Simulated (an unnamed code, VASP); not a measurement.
# AlAs in two plane-wave programs, part 2 of 2

One calculation is typed for both programs; each brings its own data sets. How far apart do they land? The cell is taken from a series of runs on this material, whose earlier steps may have relaxed, scaled, displaced or heated it; both programs get it as it stands.

VASP 6.6.1 and the unnamed code.

So far: Set-up; VASP: zone-centre phonons, LDA.

**3. The unnamed code: zone-centre phonons, LDA**

Level of this step: the unnamed code beside VASP: Kohn-Sham DFT, plane waves, LDA (unnamed code).

The unnamed code runs on its PAW soft_1 files.

The same cell, functional (in two slightly different forms) and mesh now go to the unnamed code, which takes its cutoff from its data sets.

File input.yaml:

```yaml
crystal:
  lattice:
    - [0.0, 2.8051899356, 2.8425810797]
    - [2.8051899356, 0.0, 2.8425810797]
    - [2.8051899356, 2.8051899356, 0.0]
  atoms:
    - { symbol: Al, position: [0.0, 0.0, 0.0] }
    - { symbol: As, position: [0.75, 0.75, 0.75] }
kpoints:
  mp_grid: { grid: [12, 12, 12] }
hamiltonian:
  xc: lda
  pseudopotentials: { kind: paw, paw: { folder: soft_1 }, xc_functional: pbe }
scf:
  occupations: { method: fixed }
output:
  eigenvalues: true
phonons:
  method: dfpt
  dielectric: true
  rigid_motions: translations
```

On the command line:

```
dft run input.yaml --threads 4 --pin off --max-ram 10240MiB --backend cpu --events-out ev --progress --plain --runs-dir out
```

Numbers of over 12 decimals in the logs are rounded to 6 here.

Log:

```text
Engine: dft, aarch64-unknown-linux-gnu
Pseudopotentials: kind: paw
Pseudopotential: Al, paw, valence charge 3, recommended cutoff 420 eV (normal), soft_1/Al.paw
Pseudopotential: As, paw, valence charge 15, recommended cutoff 420 eV (normal), soft_1/As.paw
Functional definition: SPW92
  exchange = slater_x
  correlation = pw_c
Crystal: 2 atoms, lattice volume = 44.737 Å³
Basis set: ecut = 420 eV, 893 PW (Γ), exchange–correlation on 54×54×54 points (8 copies of the dense FFT grid, shifted against one another)
Bands: 13, of which v1, the nominal top of the filled ones, is band 9 counted from 1 (8 counted from 0)
Symmetry: 8 space group operations
k-points: 868 of 1728 (irreducible under 1 space group operation, time reversal used)
Non-local potential: Al, projectors of the file, l = 0: 2, l = 1: 2, l = 2: 1
Non-local potential: As, projectors of the file, l = 0: 2, l = 1: 2, l = 2: 3, l = 3: 1
PAW form: soft (Blöchl's): semilocal exchange-correlation on the pseudo side does not see the compensation charge
PAW frozen core: Al, regenerated for the run's functional, and the local potential with it (the file was generated under x = pbe(κ = 0.804, μ = 0.219515), c = pbe(β = 0.066725))
PAW frozen core: As, regenerated for the run's functional, and the local potential with it (the file was generated under x = pbe(κ = 0.804, μ = 0.219515), c = pbe(β = 0.066725))
PAW one-centre angular grid: Al, 110 points (default); XC on 64 Gauss nodes
PAW one-centre angular grid: As, 590 points (default); XC on 64 Gauss nodes
Initial density: superposition of atomic densities (chi_scale 0.1, normalization cell, long waves kept (reshape's long-wave potential 0.00 eV rms))
Initial wavefunctions: pseudopotential atomic-orbital guess
Functional: x = slater, c = lda
SCF iter   1: F=—  HF=-5287.757705 eV  |F-HF|=—  |Δ(HF+E_count)|=         —  Δρ=3.78e-2  dr2=7.66e-1  ethr=3.10e-3  ⟨swp⟩=4.6  Hψ=58183  notcnv=0  defer=1562
preconditioner: auto → none  [insulator: Δε(μ)=1.850 eV  Ē_g=10.198 eV  n_scr=14 (ndim 8)  ℏωp=15.7 eV  f_vac=0.000  ε∞_Penn≈3.4]
SCF iter   2: F=—  HF=-5287.523660 eV  |F-HF|=—  |Δ(HF+E_count)|=   2.34e-1  Δρ=1.58e-2  dr2=8.33e-2  ethr=3.10e-3  ⟨swp⟩=2.1  Hψ=20842  notcnv=0  defer=1548
SCF iter   3: F=—  HF=-5287.498387 eV  |F-HF|=—  |Δ(HF+E_count)|=   2.53e-2  Δρ=4.24e-3  dr2=8.30e-3  ethr=4.63e-4  ⟨swp⟩=2.5  Hψ=20412  notcnv=0  defer=1622
SCF iter   4: F=—  HF=-5287.494890 eV  |F-HF|=—  |Δ(HF+E_count)|=   3.50e-3  Δρ=9.13e-4  dr2=2.10e-4  ethr=4.61e-5  ⟨swp⟩=2.0  Hψ=20646  notcnv=0  defer=1731
SCF iter   5: F=—  HF=-5287.494845 eV  |F-HF|=—  |Δ(HF+E_count)|=   4.54e-5  Δρ=1.66e-4  dr2=4.65e-6  ethr=1.17e-6  ⟨swp⟩=3.0  Hψ=17310  notcnv=0  defer=1735
SCF iter   6: F=—  HF=-5287.494845 eV  |F-HF|=—  |Δ(HF+E_count)|=   4.78e-7  Δρ=2.06e-5  dr2=6.76e-8  ethr=2.58e-8  ⟨swp⟩=2.0  Hψ=18480  notcnv=0
SCF iter   7: F=—  HF=-5287.494845 eV  |F-HF|=—  |Δ(HF+E_count)|=   1.46e-7  Δρ=7.78e-7  dr2=1.76e-10  ethr=3.76e-10  ⟨swp⟩=2.1  Hψ=16792  notcnv=0
SCF iter   8: F=-5287.494845 eV  HF=-5287.494845 eV  |F-HF|=9.09e-13  |Δ(HF+E_count)|=  8.09e-11  Δρ=1.01e-7  dr2=3.20e-12  ethr=1.00e-12  ⟨swp⟩=7.4  Hψ=66032  notcnv=0
SCF 1 converged in 8 iterations: F = -5287.494845 eV  dr2 = 3.20e-12
  greatest PAW one-centre occupation: 0.999 electrons in one spin orbital (limit 2), on the As atom at site 1 (counted from 0), in its partial waves of l = 2
NSCF: frozen V_eff on 3 k-points
DFPT response loops at Γ: preconditioner auto → none (the input reference at scf.mixing.eps_inf says where Resta's filter doesn't serve); β = 0.50; Broyden in place of MSR1
── the response to a field inside a basis, on 12×12×12 k-points: an SCF that follows is theirs, and a resumed run solves both again ──
Bands: 10, of which v1, the nominal top of the filled ones, is band 9 counted from 1 (8 counted from 0)
k-points: 468 of 1728 (irreducible under 2 space group operations, time reversal used)
Initial density: handed on by an earlier stage of this run
Initial wavefunctions: pseudopotential atomic-orbital guess (no wavefunctions were taken with the density)
Eigensolver: Dense (468 Hₖ)
SCF iter   1: F=—  HF=-5287.493994 eV  |F-HF|=—  |Δ(HF+E_count)|=         —  Δρ=7.27e-5  dr2=8.38e-7  ethr=1.00e-1
preconditioner: auto → none  [insulator: Δε(μ)=1.381 eV  Ē_g=7.699 eV  n_scr=14 (ndim 8)  ℏωp=15.7 eV  f_vac=0.001  ε∞_Penn≈5.2]
SCF iter   2: F=—  HF=-5287.493994 eV  |F-HF|=—  |Δ(HF+E_count)|=   1.68e-7  Δρ=4.04e-5  dr2=2.94e-7  ethr=4.65e-9
SCF iter   3: F=-5287.493994 eV  HF=-5287.493994 eV  |F-HF|=3.19e-8  |Δ(HF+E_count)|=   6.67e-8  Δρ=8.60e-6  dr2=2.47e-8  ethr=1.63e-9
SCF 1 converged in 3 iterations: F = -5287.493994 eV  dr2 = 2.47e-8
DFPT response loops at Γ: mixed as the last ones told, above
WARN: field response: ε∞ stands inside a basis, on 12×12×12 points; the force constants stand on the 12×12×12 k-mesh, whose period is 13.50 times the interband length at k = (0.0000, 0.0000, 0.0000), direct gap 1.934 eV, under 14: take them and everything formed from them as unconverged, and compare with a denser kpoints.mp_grid
SCF converged after 8 iterations
Free energy (F): -5287.494845 eV
Harris-Foulkes:  -5287.494845 eV  (|F-HF|=9.09e-13)
Internal energy: -5287.494845 eV  (E = F + TS)
E sigma→0 (E₀):  -5287.494845 eV
Fermi energy:    6.030012 eV
--- Per-component energies (eV) ---
  E_band       = -274.882666
  E_kinetic    = 121.700597
  E_local      = -2376.295651  (includes V_loc(G=0)·N_el)
  E_nonlocal   = -378.893799
  E_hartree    = 1292.384880
  E_xc         = -107.940388
  E_vxc        = -103.917352  (∫ρ·V_xc dr)
  E_paw        = -2377.614590  (= ΣΔE_a)
  E_vpaw       = -122.246131  (= ΣTr[D̂ρ^β])
  E_aug_tail   = -0.000013  (compensation charges beyond the density's cutoff)
  E_ewald      = -1462.966827
  E_core_change = 2.130946  (= ΣΔE_core)
  E_smearing   = -0.000000  (= −TS)
  E_closure    = -0.000000  (closes the sum)
  Σ components = -5287.494845   (vs F -5287.494845, Δ=0.00e0)
--- Band table (eV; the first three rows and the last of 868) ---
  k-point 0: bands = [... 5 lower, -5.9761, 5.9639, 6.0300, 6.0300, 7.9641, 10.2936, 10.2936, 10.3140]
  k-point 1: bands = [... 5 lower, -5.9069, 5.2033, 5.9069, 5.9560, 8.5113, 10.3928, 10.4326, 10.4569]
  k-point 2: bands = [... 5 lower, -5.7054, 3.8726, 5.7114, 5.7756, 8.7717, 10.7307, 10.7396, 11.1726]
  k-point 867: bands = [... 5 lower, -4.5421, 0.3675, 5.1250, 5.2340, 8.0750, 10.6238, 10.7278, 13.6330]
--- Phonons (Γ-DFPT): 4 representative perturbations + reference, on 868 of 1728 k-points (Σ response iterations 12) ---
  k mesh reduced under 1 symmetry operation, with k and −k counted as one. Each operation leaves every solved perturbation unchanged. A smaller set is not considered because the run solves the response to a homogeneous field
  ASR residual: 4.155e-5 → 0.000e0 eV/Å²; symmetrization residual: 1.221e-6 eV/Å²
  ASR residual per site (eV/Å²): 1.84e-5 4.15e-5
  Γ frequencies (cm⁻¹): 0.00 0.00 0.00 356.37 356.37 357.87
  ε∞ (high-frequency dielectric tensor):
        9.437640     0.000000     0.000000
        0.000000     9.437640     0.000000
        0.000000     0.000000     9.513518
  ε⁰ (static dielectric tensor: ions relaxed, cell fixed):
       11.420980     0.000000     0.000000
        0.000000    11.420980     0.000000
        0.000000     0.000000    11.591509
  ε⁰ − ε∞ (ionic part):
        1.983341     0.000000    -0.000000
        0.000000     1.983341     0.000000
       -0.000000     0.000000     2.077991
  softest optical mode at Γ: 356.37 cm⁻¹; the repairs (sum rule, projections) moved no ω² at Γ by more than (0.51 cm⁻¹)²
  Born effective charges Z* (e; rows j = field, columns β = displacement):
    site 0:
         2.13138    0.00000   -0.00000
         0.00000    2.13138    0.00000
         0.00000    0.00000    2.19083
    site 1:
        -2.13138   -0.00000    0.00000
         0.00000   -2.13138   -0.00000
         0.00000   -0.00000   -2.19083
  Z* charge neutrality: 1.017e-4 e pre-enforcement
  solved inside a basis spanned on kpoints, on 12×12×12 k-points, its susceptibility summed on 16×16×16: ε∞ is read to err by 2.7e-2, Z* by 1.6e-2 e (field_mesh: kpoints solves on kpoints); Z* is corrected for what the basis lacks
  optical modes at Γ without the LO–TO term, one row a degenerate level:
      ω (cm⁻¹)  modes    IR ((D/Å)²/amu)
        356.37      2            10.5664
        357.87      1             5.5821
  optical modes at Γ + LO–TO along q̂ = [1.0000, 0.0000, 0.0000]:
      ω (cm⁻¹)  modes    IR ((D/Å)²/amu)
        356.37      1             5.2832
        357.87      1             5.5821
        392.03      1             5.2832
  optical modes at Γ + LO–TO along q̂ = [0.0000, 1.0000, 0.0000]:
      ω (cm⁻¹)  modes    IR ((D/Å)²/amu)
        356.37      1             5.2832
        357.87      1             5.5821
        392.03      1             5.2832
  optical modes at Γ + LO–TO along q̂ = [0.0000, 0.0000, 1.0000]:
      ω (cm⁻¹)  modes    IR ((D/Å)²/amu)
        356.37      2            10.5664
        395.02      1             5.5821
```

Wall time 1.8 min (4 threads of Arm Neoverse V2, shared host); peak memory 1.9 GiB.

**4. Comparison**

Known differences besides the potentials themselves: fixed occupations in the unnamed code, narrow Gaussian smearing in VASP; VASP's response is taken on the typed mesh, the unnamed code refines its own for the field response alone; the data sets hold 18 valence electrons in the unnamed code (on its PAW soft_1 files) and 8 in VASP; the cutoff is 420 eV in the unnamed code and 500 eV in VASP; VASP's log shows a relativistic correction to its local exchange, the unnamed code's none. Total energies have different zeros and are not compared.

The two programs side by side:

```csv
quantity,unnamed code,VASP,difference
ε∞ xx,9.44,9.48,-0.47 %
ε∞ yy,9.44,9.48,-0.47 %
ε∞ zz,9.51,9.55,-0.43 %
Born charge of Al1 (mean of the diagonal) (e),2.15,2.13,+0.02
Born charge of As2 (mean of the diagonal) (e),-2.15,-2.13,-0.02
optical mode 1 to 2 (cm⁻¹),356.4,358.7,-0.65 %
optical mode 3 (cm⁻¹),357.9,360.2,-0.66 %
```

Modes are paired by rising frequency, not by their patterns, so a pair may set unlike modes beside each other; they are those without the splitting of longitudinal modes.

**5. Outcome**

```
r.m.s. difference of the optical zone-centre modes, each program's sorted by frequency (zone-centre phonons, LDA) : 2.3 cm⁻¹
difference in optical mode 3 (zone-centre phonons, LDA)                                                           : -0.7 %
```

**Reading.** The r.m.s. difference of the optical zone-centre modes, each program's sorted by frequency is 2.3 cm⁻¹ (zone-centre phonons, LDA). The data sets hold unlike numbers of valence electrons (18 in the unnamed code and 8 in VASP), so part of the differences may come from the potentials. Among the rows given in per cent, the largest difference of the zone-centre phonons, LDA pair is in optical mode 3, -0.7 %. Such differences can come from data sets, numerical settings and the points named under the comparisons, not from the functional's error against experiment.

[Lines on the potential files, build, host, timing and source positions are cut from VASP's logs without a mark.]

[Logs are printed without paths, hosts, clocks, repeated set-up lines and the standing remarks that a program may print on its own settings, such as how far it seeks lower states.]

[Hosts, paths, dates, database ids (printed as entryN), source tags and the programs' standing remarks are cut or masked in the printed files.]

[VASP runs that did not converge can be left out without a line of their own.]
